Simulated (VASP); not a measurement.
# CuSnF6 (R-3) in VASP: a series of runs

The runs below take CuSnF6 through single point, with r2SCAN.

Program: VASP 6.6.1. These are calculated values, not measurements. Logs are shortened: lines on timing, memory, paths and dates and some standing lists are left out, and cuts for length are marked.

### 1 The structure

Symmetry: R-3, No. 148, trigonal system. Conventional cell: a = 5.097 Å, b = 5.097 Å, c = 13.731 Å, α = 90.00°, β = 90.00°, γ = 120.00°. F (site symmetry 1) is surrounded by 1 Sn at 1.95 Å. Around Cu (site symmetry -3) lie 6 F at 2.32 Å. Sn (site symmetry -3) is surrounded by 6 F at 1.95 Å.

### 2 Single point, r2SCAN, collinear spin, typed start

File POSCAR:

```
CuSnF6
1.0
    2.5485348200      1.4713938500      4.5770989900
   -2.5485348200      1.4713938500      4.5770989900
    0.0000000000     -2.9427976300      4.5770989900
F Cu Sn
6 1 1
Direct
    0.4210000000      0.8090000000      0.0190000000
    0.0190000000      0.4210000000      0.8090000000
    0.8090000000      0.0190000000      0.4210000000
    0.5790000000      0.1910000000      0.9810000000
    0.9810000000      0.5790000000      0.1910000000
    0.1910000000      0.9810000000      0.5790000000
    0.5000000000      0.5000000000      0.5000000000
    0.0000000000      0.0000000000      0.0000000000
```

File INCAR.step1:

```
PREC     = Accurate       # precision mode
ENCUT    = 520            # plane-wave cutoff, eV
ISMEAR   = -1             # smearing method
SIGMA    = 0.1            # smearing width, eV
LREAL    = False          # projectors in reciprocal space
LASPH    = True           # aspherical terms in the spheres
NELM     = 150            # most SCF steps
ISPIN    = 2              # spin polarisation
MAGMOM   = 0 0 0 0 0 0 1 0 # initial moments
LMAXMIX  = 4              # l up to which the mixer works
NBANDS   = 48             # bands
GGA      = PE             # functional
ALGO     = Normal         # electronic algorithm
EDIFF    = 1E-4           # SCF threshold, eV
LWAVE    = True           # write WAVECAR
LCHARG   = False          # write CHGCAR
```

File INCAR.step2:

```
PREC     = Accurate       # precision mode
ENCUT    = 520            # plane-wave cutoff, eV
EDIFF    = 1E-6           # SCF threshold, eV
ISMEAR   = -1             # smearing method
SIGMA    = 0.1            # smearing width, eV
LREAL    = False          # projectors in reciprocal space
LASPH    = True           # aspherical terms in the spheres
NELM     = 150            # most SCF steps
ALGO     = Normal         # electronic algorithm
ISIF     = 2              # what is computed and relaxed
LWAVE    = False          # write WAVECAR
LCHARG   = False          # write CHGCAR
ISPIN    = 2              # spin polarisation
MAGMOM   = 0 0 0 0 0 0 1 0 # initial moments
LORBIT   = 11             # projections on sites
LMAXMIX  = 4              # l up to which the mixer works
METAGGA  = R2SCAN         # meta-GGA
LMIXTAU  = True         
NBANDS   = 48             # bands
ISTART   = 1
```

File KPOINTS:

```
Automatic mesh
0
Gamma
  4 4 4
```

Potentials or basis: VASP PAW PBE potentials, release 64 (F, Cu, Sn_d).

The run is started by

```
cat potpaw_PBE.64/F/POTCAR potpaw_PBE.64/Cu/POTCAR potpaw_PBE.64/Sn_d/POTCAR > POTCAR
cp INCAR.step1 INCAR
mpirun -np 1 vasp_std > vasp.out
cp INCAR.step2 INCAR
mpirun -np 1 vasp_std > vasp.out
```

OUTCAR:

```text
PREC = Accurate
   ENCUT = 520
   EDIFF = 1E-6
   ISMEAR = -1
   LREAL = False
   LASPH = True
   NELM = 150
   ISIF = 2
   ISPIN = 2
   LORBIT = 11
   METAGGA = R2SCAN
   ISTART = 1

 ion  position               nearest neighbor table
   1  0.421  0.809  0.019-   8 1.95   7 2.32
   2  0.019  0.421  0.809-   8 1.95   7 2.32
   3  0.809  0.019  0.421-   8 1.95   7 2.32
   4  0.579  0.191  0.981-   8 1.95   7 2.32
   5  0.981  0.579  0.191-   8 1.95   7 2.32
   6  0.191  0.981  0.579-   8 1.95   7 2.32
   7  0.500  0.500  0.500-   2 2.32   5 2.32   3 2.32   6 2.32   1 2.32   4 2.32
   8  0.000  0.000  0.000-   2 1.95   5 1.95   4 1.95   1 1.95   3 1.95   6 1.95

  LATTYP: Found a trigonal (rhomboedric) cell.
 ALAT       =     5.4414947170
 COS(alpha) =     0.5612928473

  Lattice vectors:

 A1 = (   2.5485348200,   1.4713938500,   4.5770989900)
 A2 = (  -2.5485348200,   1.4713938500,   4.5770989900)
 A3 = (   0.0000000000,  -2.9427976300,   4.5770989900)

Analysis of symmetry for initial positions (statically):
=====================================================================
 Subroutine PRICEL returns:
 Original cell was already a primitive cell.

 Routine SETGRP: Setting up the symmetry group for a
 trigonal (rhombohedral) supercell.

 Subroutine GETGRP returns: Found  6 space group operations
 (whereof  6 operations were pure point group operations)
 out of a pool of 12 trial point group operations.

The static configuration has the point symmetry S_6 .

Analysis of symmetry for dynamics (positions and initial velocities):
=====================================================================
 Subroutine PRICEL returns:
 Original cell was already a primitive cell.

 Routine SETGRP: Setting up the symmetry group for a
 trigonal (rhombohedral) supercell.

 Subroutine GETGRP returns: Found  6 space group operations
 (whereof  6 operations were pure point group operations)
 out of a pool of 12 trial point group operations.

The dynamic configuration has the point symmetry S_6 .

Analysis of structural, dynamic, and magnetic symmetry:
=====================================================================
 Subroutine PRICEL returns:
 Original cell was already a primitive cell.

 Routine SETGRP: Setting up the symmetry group for a
 trigonal (rhombohedral) supercell.

 Subroutine GETGRP returns: Found  6 space group operations
 (whereof  6 operations were pure point group operations)
 out of a pool of 12 trial point group operations.

The overall configuration has the point symmetry S_6 .

 Subroutine INISYM returns: Found  6 space group operations
 (whereof  6 operations are pure point group operations),
 and found     1 'primitive' translations

----------------------------------------------------------------------------------------

                                     Primitive cell

  volume of cell :     102.9822

  direct lattice vectors                    reciprocal lattice vectors
     2.548534820  1.471393850  4.577098990     0.196191159  0.113271026  0.072826415
    -2.548534820  1.471393850  4.577098990    -0.196191159  0.113271026  0.072826415
     0.000000000 -2.942797630  4.577098990     0.000000000 -0.226542053  0.072826169

  length of vectors
     5.441494717  5.441494717  5.441497317     0.237960045  0.237960045  0.237959981

  position of ions in fractional coordinates (direct lattice)
     0.421000000  0.809000000  0.019000000
     0.019000000  0.421000000  0.809000000
     0.809000000  0.019000000  0.421000000
     0.579000000  0.191000000  0.981000000
     0.981000000  0.579000000  0.191000000
     0.191000000  0.981000000  0.579000000
     0.500000000  0.500000000  0.500000000
     0.000000000  0.000000000  0.000000000

  ion indices of the primitive-cell ions
   primitive index   ion index
                 1           1
[... 46 lines left out ...]
 -0.250000  0.250000  0.250000      6.000000
  0.500000  0.500000  0.250000      6.000000
 -0.250000  0.500000  0.250000      6.000000
  0.500000  0.500000  0.500000      1.000000
   k-points           NKPTS =     14   k-points in BZ     NKDIM =     14   number of bands    NBANDS=     48
   number of dos      NEDOS =    301   number of ions     NIONS =      8
   total plane-waves  NPLWV =  64000
   dimension x,y,z NGX =    40 NGY =   40 NGZ =   40
   dimension x,y,z NGXF=    80 NGYF=   80 NGZF=   80
   ions per type =               6   1   1
   NGX,Y,Z   is equivalent  to a cutoff of  12.22, 12.22, 12.22 a.u.
   NGXF,Y,Z  is equivalent  to a cutoff of  24.44, 24.44, 24.44 a.u.
 SYSTEM =  unknown system
   PREC   = accura    normal or accurate (medium, high low for compatibility)
   ISTART =      1    job   : 0-new  1-cont  2-samecut
   ICHARG =      0    charge: 1-file 2-atom 10-const
   ISPIN  =      2    spin polarized calculation?
   LNONCOLLINEAR =      F non collinear calculations
   LSORBIT =      F    spin-orbit coupling
   LASPH  =      T    aspherical Exc in radial PAW
   ENCUT  =  520.0 eV  38.22 Ry    6.18 a.u.  10.12 10.12 10.12*2*pi/ulx,y,z
   NELM   =    150;   NELMIN=  2; NELMDL=  0     # of ELM steps
   EDIFF  = 0.1E-05   stopping-criterion for ELM
   LREAL  =      F    real-space projection
   EDIFFG = 0.1E-04   stopping-criterion for IOM
   NSW    =      0    number of steps for IOM
   IBRION =     -1    ionic relax: 0-MD 1-quasi-New 2-CG
   NFREE  =      0    steps in history (QN), initial steepest desc. (CG)
   ISIF   =      2    stress and relaxation
   ISYM   =      2    0-nonsym 1-usesym 2-fastsym
   POTIM  = 0.5000    time-step for ionic-motion
   TEBEG  =    0.0;   TEEND  =   0.0 temperature during run
   PSTRESS=    0.0 pullay stress
   NELECT =      67.0000    total number of electrons
   NUPDOWN=      -1.0000    fix difference up-down
   EMIN   =  10.00;   EMAX   =-10.00  energy-range for DOS
   EFERMI =   0.00;   METHOD = LEGACY
   ISMEAR =    -1;   SIGMA  =   0.10  broadening in eV -4-tet -1-fermi 0-gaus
   EFERMI_NEDOS =   21; number of points for ismear=-14 and -15
   IALGO  =     38    algorithm
   IMIX   =      4    mixing-type and parameters
     AMIX     =   0.40;   BMIX     =  1.00
     AMIX_MAG =   1.60;   BMIX_MAG =  1.00
  volume/ion in A,a.u.               =      12.87        86.87
  Fermi-wavevector in a.u.,A,eV,Ry     =   1.418554  2.680678 27.378927  2.012294
  Thomas-Fermi vector in A             =   2.539667
   LORBIT       =     11    0 simple, 1 ext, 2 COOP (PROOUT), +10 PAW based schemes
   METAGGA = R2SCAN    functional components
   LHFCALC =     F    Hartree Fock is set to
   AEXX    =    0.0000 exact exchange contribution
   IVDW    =     0    specifies the selected vdW correction
   LEPSILON=     F    determine dielectric tensor
   LRPA    =     F    only Hartree local field effects (RPA)
 spin polarized calculation
  energy-cutoff  :      520.00
  volume of cell :      102.98
 maximum number of plane-waves:      2798
   NGX = 21   NGY = 21   NGZ = 21

 number of electron      67.0000005 magnetization       0.9998913

 Free energy of the ion-electron system (eV)
  ---------------------------------------------------
  ext. energy  EPLUGINS =         0.00000000
  ---------------------------------------------------
  free energy    TOTEN  =       -70.71413021 eV

  energy without entropy =      -70.57708860  energy(sigma->0) =      -70.64560941

 E-fermi :  -0.1877     XC(G=0): -10.4279

 val. band max:       -0.1993584890   @ k =   0.2500  -0.0000  -0.0000
 cond. band min:      -0.1861080457   @ k =   0.5000  -0.0000  -0.0000
 fundamental gap:      0.0132504433
 Fermi energy:        -0.1877114414

 spin component 1

 k-point     1 :       0.0000    0.0000    0.0000
  band No.  band energies     occupation
      1     -23.3372      1.00000
      2     -23.2866      1.00000
      3     -23.2866      1.00000
      4     -22.5093      1.00000
      5     -22.3671      1.00000
      6     -22.3671      1.00000
[... 661 lines left out ...]
     44      15.7936      0.00000
     45      16.7380      0.00000
 Fermi energy:        -0.1877114414

 spin component 2

 k-point     1 :       0.0000    0.0000    0.0000
  band No.  band energies     occupation
      1     -23.2437      1.00000
      2     -23.2095      1.00000
      3     -23.2095      1.00000
      4     -22.4072      1.00000
      5     -22.2640      1.00000
      6     -22.2640      1.00000
[... 661 lines left out ...]
     44      15.8059      0.00000
     45      16.7704      0.00000
 [bands above 45 left out]

------------------------ aborting loop because EDIFF is reached ----------------------------------------

  FORCE on cell =-STRESS in cart. coord.  units (eV):
  Direction    XX          YY          ZZ          XY          YZ          ZX
  --------------------------------------------------------------------------------------
  -------------------------------------------------------------------------------------
  Total       -2.3857184     -2.3857181      1.1894523      0.0000033     -0.0000009     -0.0000000
  in kB      -37.1165609    -37.1165556     18.5052763      0.0000507     -0.0000134     -0.0000000
  external PRESSURE =     -18.5759467 kB  Pullay stress =       0.0000000 kB

 VOLUME and BASIS-vectors are now :
 -----------------------------------------------------------------------------
  energy-cutoff  :      520.00
  volume of cell :      102.98
      direct lattice vectors                 reciprocal lattice vectors
     2.548534820  1.471393850  4.577098990     0.196191159  0.113271026  0.072826415
    -2.548534820  1.471393850  4.577098990    -0.196191159  0.113271026  0.072826415
     0.000000000 -2.942797630  4.577098990     0.000000000 -0.226542053  0.072826169

 POSITION                                       TOTAL-FORCE (eV/Angst)
 -----------------------------------------------------------------------------------
     -0.98883      1.75390      5.71680         1.081719     -1.196982      0.598254
     -1.02451     -1.73331      5.71680         0.495757      1.535286      0.598254
      2.01334     -0.02060      5.71680        -1.577476     -0.338306      0.598254
      0.98883     -1.75391      8.01450        -1.081719      1.196982     -0.598254
      1.02451      1.73330      8.01450        -0.495757     -1.535286     -0.598254
     -2.01334      0.02059      8.01450         1.577476      0.338306     -0.598254
      0.00000     -0.00000      6.86565         0.000000      0.000000      0.000000
      0.00000      0.00000      0.00000         0.000000     -0.000000      0.000000
 -----------------------------------------------------------------------------------
    total drift:                                0.000000     -0.000000      0.000000

  FREE ENERGIE OF THE ION-ELECTRON SYSTEM (eV)
  ---------------------------------------------------
  free  energy   TOTEN  =       -70.7141302102 eV

  energy  without entropy=      -70.5770886016  energy(sigma->0) =      -70.64560941

 total charge

# of ion       s       p       d       tot
------------------------------------------
    1        1.747   4.363   0.000   6.110
    2        1.747   4.363   0.000   6.110
    3        1.747   4.363   0.000   6.110
    4        1.747   4.363   0.000   6.110
    5        1.747   4.363   0.000   6.110
    6        1.747   4.363   0.000   6.110
    7        0.161   0.125   9.001   9.288
    8        0.796   1.135  10.492  12.424
--------------------------------------------------
tot         11.438  27.439  19.494  58.371

 magnetization (x)

# of ion       s       p       d       tot
------------------------------------------
    1        0.001   0.043   0.000   0.043
    2        0.001   0.043   0.000   0.043
    3        0.001   0.043   0.000   0.043
    4        0.001   0.043   0.000   0.043
    5        0.001   0.043   0.000   0.043
    6        0.001   0.043   0.000   0.043
    7       -0.002  -0.001   0.743   0.739
    8       -0.002  -0.002   0.002  -0.003
--------------------------------------------------
tot         -0.002   0.252   0.745   0.996
```

Run time: 11 min. Hardware: 1 thread of AMD EPYC 7R43 (Zen 3), shared host; peak memory 0.33 GiB.

Results:

- Free energy: -70.7141 eV
- Pressure: -1.9 GPa
- Largest force: 1.721 eV/Å
- Band gap on the k mesh: none (metal or under the smearing width)
- Net moment: 1.00 μB per cell
- Site moments: F +0.04; Cu +0.74; Sn -0.00 μB
- Valence electrons inside the program's atomic spheres: F 6.11; Cu 9.29; Sn 12.42

Forces in eV/Å, atoms in the order of the input:
```
F    1.082 -1.197  0.598
F    0.496  1.535  0.598
F   -1.577 -0.338  0.598
F   -1.082  1.197 -0.598
F   -0.496 -1.535 -0.598
F    1.577  0.338 -0.598
Cu   0.000  0.000  0.000
Sn   0.000  0.000  0.000
```

Caveat: the k mesh is coarse (spacing up to 0.37 Å⁻¹), so the values aren't converged; the PAW data sets were made with another functional, which shifts forces and pressure a little; a cell with one magnetic atom can't hold antiferromagnetic order, which such compounds often take; semilocal functionals often make such compounds metallic where correlation or magnetic order opens a gap, which also shifts bond lengths. With open d or f shells a metallic result of r2SCAN can be an artefact of self-interaction; +U or a hybrid may open a gap.

(Continued in part 2 of 2.)
